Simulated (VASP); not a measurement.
# ScSi2 (P1) in VASP: convergence with ENAUG

Aim: find how far ENAUG must go before the results for ScSi2 settle, at PBE. This setting moves, with any that are tied to it; all else stays.

All numbers are computed with VASP 6.6.1; they aren't measurements. Logs are shortened: lines on timing, memory, paths and dates and some standing lists are left out, and cuts for length are marked.

## Step 1: The cell of the first run

The typed cell holds 3 atoms: a = 3.660 Å, b = 3.660 Å, c = 3.870 Å, α = 90.00°, β = 90.00°, γ = 120.00°.

The cell isn't the ideal one: atoms moved at random, drawn with an rms of 0.02 Å.

## Step 2: With ENAUG 300

The input, INCAR:

```
PREC = Medium
ENCUT = 520
EDIFF = 1E-6
ISMEAR = 0
SIGMA = 0.02
LREAL = False
LASPH = True
NELM = 60
ALGO = Fast
ISIF = 2
LWAVE = False
LCHARG = False
GGA = PE
NBANDS = 16
ENAUG = 300
```

The input, KPOINTS:

```
regular mesh
0
Gamma
  6 6 5
```

The input, POSCAR:

```
ScSi2
1.0
    3.6600000000      0.0000000000      0.0000000000
   -1.8300000000      3.1696529779      0.0000000000
    0.0000000000      0.0000000000      3.8700000000
Sc Si
1 2
Direct
    0.0052420000      0.0076080000     -0.0032550000
    0.6717190000      0.3306460000      0.5001450000
    0.3353530000      0.6679840000      0.4928160000
```

Potentials or basis: VASP PAW PBE potentials, release 64 (Sc_sv, Si).

Started as:

```console
> cat potpaw_PBE.64/Sc_sv/POTCAR potpaw_PBE.64/Si/POTCAR > POTCAR
> mpirun -np 1 vasp_std > vasp.out
```

OUTCAR:

```text
PREC = Medium
   ENCUT = 520
   EDIFF = 1E-6
   ISMEAR = 0
   LREAL = False
   LASPH = True
   NELM = 60
   ISIF = 2
   GGA = PE

 Found     92 irreducible k-points:

 Following reciprocal coordinates:
            Coordinates               Weight
  0.000000  0.000000  0.000000      1.000000
  0.166667 -0.000000  0.000000      2.000000
  0.000000  0.166667  0.000000      2.000000
 -0.166667  0.166667  0.000000      2.000000
  0.333333  0.000000  0.000000      2.000000
  0.000000  0.333333  0.000000      2.000000
   k-points           NKPTS =     92   k-points in BZ     NKDIM =     92   number of bands    NBANDS=     16
   number of dos      NEDOS =    301   number of ions     NIONS =      3
   total plane-waves  NPLWV =   9600
   dimension x,y,z NGX =    20 NGY =   20 NGZ =   24
   dimension x,y,z NGXF=    20 NGYF=   20 NGZF=   24
   ions per type =               1   2
   NGX,Y,Z   is equivalent  to a cutoff of   9.08,  9.08, 10.31 a.u.
   NGXF,Y,Z  is equivalent  to a cutoff of   9.08,  9.08, 10.31 a.u.
 SYSTEM =  unknown system
   PREC   = medium    normal or accurate (medium, high low for compatibility)
   ISTART =      0    job   : 0-new  1-cont  2-samecut
   ICHARG =      2    charge: 1-file 2-atom 10-const
   ISPIN  =      1    spin polarized calculation?
   LNONCOLLINEAR =      F non collinear calculations
   LSORBIT =      F    spin-orbit coupling
   LASPH  =      T    aspherical Exc in radial PAW
   ENCUT  =  520.0 eV  38.22 Ry    6.18 a.u.   6.81  6.81  7.20*2*pi/ulx,y,z
   NELM   =     60;   NELMIN=  2; NELMDL= -5     # of ELM steps
   EDIFF  = 0.1E-05   stopping-criterion for ELM
   LREAL  =      F    real-space projection
   EDIFFG = 0.1E-04   stopping-criterion for IOM
   NSW    =      0    number of steps for IOM
   IBRION =     -1    ionic relax: 0-MD 1-quasi-New 2-CG
   NFREE  =      0    steps in history (QN), initial steepest desc. (CG)
   ISIF   =      2    stress and relaxation
   ISYM   =      2    0-nonsym 1-usesym 2-fastsym
   POTIM  = 0.5000    time-step for ionic-motion
   TEBEG  =    0.0;   TEEND  =   0.0 temperature during run
   PSTRESS=    0.0 pullay stress
   NELECT =      19.0000    total number of electrons
   NUPDOWN=      -1.0000    fix difference up-down
   EMIN   =  10.00;   EMAX   =-10.00  energy-range for DOS
   EFERMI =   0.00;   METHOD = LEGACY
   ISMEAR =     0;   SIGMA  =   0.02  broadening in eV -4-tet -1-fermi 0-gaus
   EFERMI_NEDOS =   21; number of points for ismear=-14 and -15
   IALGO  =     68    algorithm
   IMIX   =      4    mixing-type and parameters
     AMIX     =   0.40;   BMIX     =  1.00
     AMIX_MAG =   1.60;   BMIX_MAG =  1.00
  volume/ion in A,a.u.               =      14.97       100.99
  Fermi-wavevector in a.u.,A,eV,Ry     =   1.229112  2.322685 20.554542  1.510716
  Thomas-Fermi vector in A             =   2.364012
   LORBIT       =      0    0 simple, 1 ext, 2 COOP (PROOUT), +10 PAW based schemes
   GGA     = PE    functional components
   LHFCALC =     F    Hartree Fock is set to
   AEXX    =    0.0000 exact exchange contribution
   IVDW    =     0    specifies the selected vdW correction
   LEPSILON=     F    determine dielectric tensor
   LRPA    =     F    only Hartree local field effects (RPA)
 non-spin polarized calculation
 RMM-DIIS sequential band-by-band and
 Gauss-broadening in eV      SIGMA  =   0.02
  energy-cutoff  :      520.00
  volume of cell :       44.90
 maximum number of plane-waves:      1219
   NGX = 13   NGY = 13   NGZ = 15

 number of electron      18.9999450 magnetization

 Free energy of the ion-electron system (eV)
  ---------------------------------------------------
  ext. energy  EPLUGINS =         0.00000000
  ---------------------------------------------------
  free energy    TOTEN  =       -17.36414545 eV

  energy without entropy =      -17.36292495  energy(sigma->0) =      -17.36353520

 E-fermi :   9.3840     XC(G=0): -11.2398

 val. band max:        9.3838360330   @ k =   0.0000  -0.1667   0.4000
 cond. band min:       9.3897040898   @ k =   0.5000  -0.1667  -0.2000
 fundamental gap:      0.0058680568
 Fermi energy:         9.3840372706

 k-point     1 :       0.0000    0.0000    0.0000
  band No.  band energies     occupation
      1     -40.3818      2.00000
      2     -19.0878      2.00000
      3     -19.0168      2.00000
      4     -19.0050      2.00000
      5      -4.6409      2.00000
      6       5.6619      2.00000
[... 8 lines left out ...]
     15      11.8659      0.00000
     16      11.9303      0.00000

 k-point     2 :       0.1667   -0.0000    0.0000
  band No.  band energies     occupation
      1     -40.3792      2.00000
      2     -19.0826      2.00000
      3     -19.0418      2.00000
      4     -19.0194      2.00000
      5      -4.2382      2.00000
      6       4.0002      2.00000
[... 8 lines left out ...]
     15      12.3474      0.00000
     16      12.8281      0.00000

 k-point     3 :       0.0000    0.1667    0.0000
  band No.  band energies     occupation
      1     -40.3792      2.00000
      2     -19.0826      2.00000
      3     -19.0409      2.00000
      4     -19.0202      2.00000
      5      -4.2381      2.00000
      6       3.9942      2.00000
[... 8 lines left out ...]
     15      12.3746      0.00000
     16      12.8192      0.00000

 k-point     4 :      -0.1667    0.1667    0.0000
  band No.  band energies     occupation
      1     -40.3792      2.00000
      2     -19.0826      2.00000
      3     -19.0491      2.00000
      4     -19.0123      2.00000
      5      -4.2392      2.00000
      6       4.0704      2.00000
[... 8 lines left out ...]
     15      12.3857      0.00000
     16      12.8290      0.00000

 k-point     5 :       0.3333    0.0000    0.0000
  band No.  band energies     occupation
      1     -40.3738      2.00000
      2     -19.1043      2.00000
      3     -19.0722      2.00000
      4     -19.0348      2.00000
      5      -3.0811      2.00000
      6       1.3385      2.00000
[... 8 lines left out ...]
     15      13.9811      0.00000
     16      15.1878      0.00000

 k-point     6 :       0.0000    0.3333    0.0000
  band No.  band energies     occupation
      1     -40.3738      2.00000
      2     -19.1035      2.00000
      3     -19.0722      2.00000
      4     -19.0356      2.00000
      5      -3.0805      2.00000
      6       1.3334      2.00000
[... 8 lines left out ...]
     15      13.9763      0.00000
     16      14.8500      0.00000

 [... further k-points ...]

------------------------ aborting loop because EDIFF is reached ----------------------------------------

  FORCE on cell =-STRESS in cart. coord.  units (eV):
  Direction    XX          YY          ZZ          XY          YZ          ZX
  --------------------------------------------------------------------------------------
  -------------------------------------------------------------------------------------
  Total       10.0047414     10.7682763      0.5805775      0.5501811     -0.0096913      0.0230975
  in kB      357.0365545    384.2846213     20.7189170     19.6341673     -0.3458525      0.8242744
  external PRESSURE =     254.0133643 kB  Pullay stress =       0.0000000 kB

 VOLUME and BASIS-vectors are now :
 -----------------------------------------------------------------------------
  energy-cutoff  :      520.00
  volume of cell :       44.90
      direct lattice vectors                 reciprocal lattice vectors
     3.660000000  0.000000000  0.000000000     0.273224044  0.157745975  0.000000000
    -1.830000000  3.169652978  0.000000000     0.000000000  0.315491950  0.000000000
     0.000000000  0.000000000  3.870000000     0.000000000  0.000000000  0.258397933

 POSITION                                       TOTAL-FORCE (eV/Angst)
 -----------------------------------------------------------------------------------
      0.00526      0.02411      3.85740         0.041230     -0.097759     -0.008961
      1.85341      1.04803      1.93556        -0.455734      0.348313      0.084558
      0.00498      2.11728      1.90720         0.414504     -0.250553     -0.075597
 -----------------------------------------------------------------------------------
    total drift:                                0.001300      0.006560     -0.002618

  FREE ENERGIE OF THE ION-ELECTRON SYSTEM (eV)
  ---------------------------------------------------
  free  energy   TOTEN  =       -17.3641454544 eV

  energy  without entropy=      -17.3629249453  energy(sigma->0) =      -17.36353520
```

stdout:

```text
POSCAR found type information on POSCAR ScSi
 POSCAR found :  2 types and       3 ions
 scaLAPACK will be used
 LDA part: xc-table for (Slater+PW92), standard interpolation
 POSCAR, INCAR and KPOINTS ok, starting setup
 FFT: planning ... GRIDC
 FFT: planning ... GRID_SOFT
 FFT: planning ... GRID
 WAVECAR not read
 entering main loop
```

It took 34 s on 1 thread of Intel Xeon 6975P-C (Granite Rapids), shared host; peak memory 0.15 GiB.

What came out:

| Quantity | Value |
| --- | --- |
| Free energy | -17.3641 eV |
| Pressure | 25.4 GPa |
| Largest force | 0.580 eV/Å |
| Band gap on the k mesh | none (metal or under the smearing width) |

## Step 3: With ENAUG 400

Changes to INCAR since step 2:

```diff
@@ -14,2 +14,2 @@
 NBANDS = 16
-ENAUG = 300
+ENAUG = 400
```

KPOINTS is that of step 2.

POSCAR is that of step 2.

Potentials or basis: VASP PAW PBE potentials, release 64 (Sc_sv, Si).

Started as:

```console
> cat potpaw_PBE.64/Sc_sv/POTCAR potpaw_PBE.64/Si/POTCAR > POTCAR
> mpirun -np 1 vasp_std > vasp.out
```

Wall time 35 s (1 thread of Intel Xeon 6975P-C (Granite Rapids), shared host); peak memory 0.14 GiB.

What came out:

| Quantity | Value |
| --- | --- |
| Free energy | -17.3645 eV |
| Pressure | 25.4 GPa |
| Largest force | 0.581 eV/Å |
| Band gap on the k mesh | none (metal or under the smearing width) |

## Step 4: With ENAUG 500

Changes to INCAR since step 3:

```diff
@@ -14,2 +14,2 @@
 NBANDS = 16
-ENAUG = 400
+ENAUG = 500
```

KPOINTS is that of step 3.

POSCAR is that of step 3.

Started as:

```console
> cat potpaw_PBE.64/Sc_sv/POTCAR potpaw_PBE.64/Si/POTCAR > POTCAR
> mpirun -np 1 vasp_std > vasp.out
```

It took 29 s on 1 thread of Intel Xeon 6975P-C (Granite Rapids), shared host; peak memory 0.15 GiB.

What came out:

```
Free energy            : -17.3644 eV
Pressure               : 25.4 GPa
Largest force          : 0.581 eV/Å
Band gap on the k mesh : none (metal or under the smearing width)
```

## Step 5: With ENAUG 700

Changes to INCAR since step 4:

```diff
@@ -14,2 +14,2 @@
 NBANDS = 16
-ENAUG = 500
+ENAUG = 700
```

KPOINTS is that of step 4.

POSCAR is that of step 4.

Started as:

```console
> cat potpaw_PBE.64/Sc_sv/POTCAR potpaw_PBE.64/Si/POTCAR > POTCAR
> mpirun -np 1 vasp_std > vasp.out
```

It took 29 s on 1 thread of Intel Xeon 6975P-C (Granite Rapids), shared host; peak memory 0.15 GiB.

What came out:

```
Free energy            : -17.3644 eV
Pressure               : 25.4 GPa
Largest force          : 0.581 eV/Å
Band gap on the k mesh : none (metal or under the smearing width)
```

## Step 6: With ENAUG 900

Changes to INCAR since step 5:

```diff
@@ -14,2 +14,2 @@
 NBANDS = 16
-ENAUG = 700
+ENAUG = 900
```

KPOINTS is that of step 5.

POSCAR is that of step 5.

Potentials or basis: VASP PAW PBE potentials, release 64 (Sc_sv, Si).

Started as:

```console
> cat potpaw_PBE.64/Sc_sv/POTCAR potpaw_PBE.64/Si/POTCAR > POTCAR
> mpirun -np 1 vasp_std > vasp.out
```

Wall time 31 s (1 thread of Intel Xeon 6975P-C (Granite Rapids), shared host); peak memory 0.15 GiB.

What came out:

- Free energy: -17.3645 eV
- Pressure: 25.4 GPa
- Largest force: 0.581 eV/Å
- Band gap on the k mesh: none (metal or under the smearing width)

## Step 7: With ENAUG 1200

Changes to INCAR since step 6:

```diff
@@ -14,2 +14,2 @@
 NBANDS = 16
-ENAUG = 900
+ENAUG = 1200
```

KPOINTS is that of step 6.

POSCAR is that of step 6.

Started as:

```console
> cat potpaw_PBE.64/Sc_sv/POTCAR potpaw_PBE.64/Si/POTCAR > POTCAR
> mpirun -np 1 vasp_std > vasp.out
```

Run time: 29 s. Hardware: 1 thread of Intel Xeon 6975P-C (Granite Rapids), shared host; peak memory 0.16 GiB.

Results:

```
Free energy            : -17.3645 eV
Pressure               : 25.4 GPa
Largest force          : 0.581 eV/Å
Band gap on the k mesh : none (metal or under the smearing width)
```

## Step 8: With ENAUG 1600

Changes to INCAR since step 7:

```diff
@@ -14,2 +14,2 @@
 NBANDS = 16
-ENAUG = 1200
+ENAUG = 1600
```

KPOINTS is that of step 7.

POSCAR is that of step 7.

Started as:

```console
> cat potpaw_PBE.64/Sc_sv/POTCAR potpaw_PBE.64/Si/POTCAR > POTCAR
> mpirun -np 1 vasp_std > vasp.out
```

It took 32 s on 1 thread of Intel Xeon 6975P-C (Granite Rapids), shared host; peak memory 0.18 GiB.

The run converged. Its results:

```yaml
Free_energy: -17.3644 eV
Pressure: 25.4 GPa
Largest_force: 0.581 eV/Å
Band_gap_on_the_k_mesh: none (metal or under the smearing width)
```

## Step 9: Result

```tsv
ENAUG	energy less the tightest run, at zero smearing (meV/atom)	SCF cycles	CPU time (s)	peak memory (GiB)
300	0.10	21	33	0.15
400	-0.02	20	33	0.14
500	0.01	21	27	0.15
700	0.00	21	28	0.15
900	0.00	21	30	0.15
1200	0.00	21	27	0.16
1600	0.00	21	30	0.18
```

Against the tightest run, the energy stays within 1 meV/atom from 300 on. The tightest run that finished is the yardstick and may itself not be fully converged.
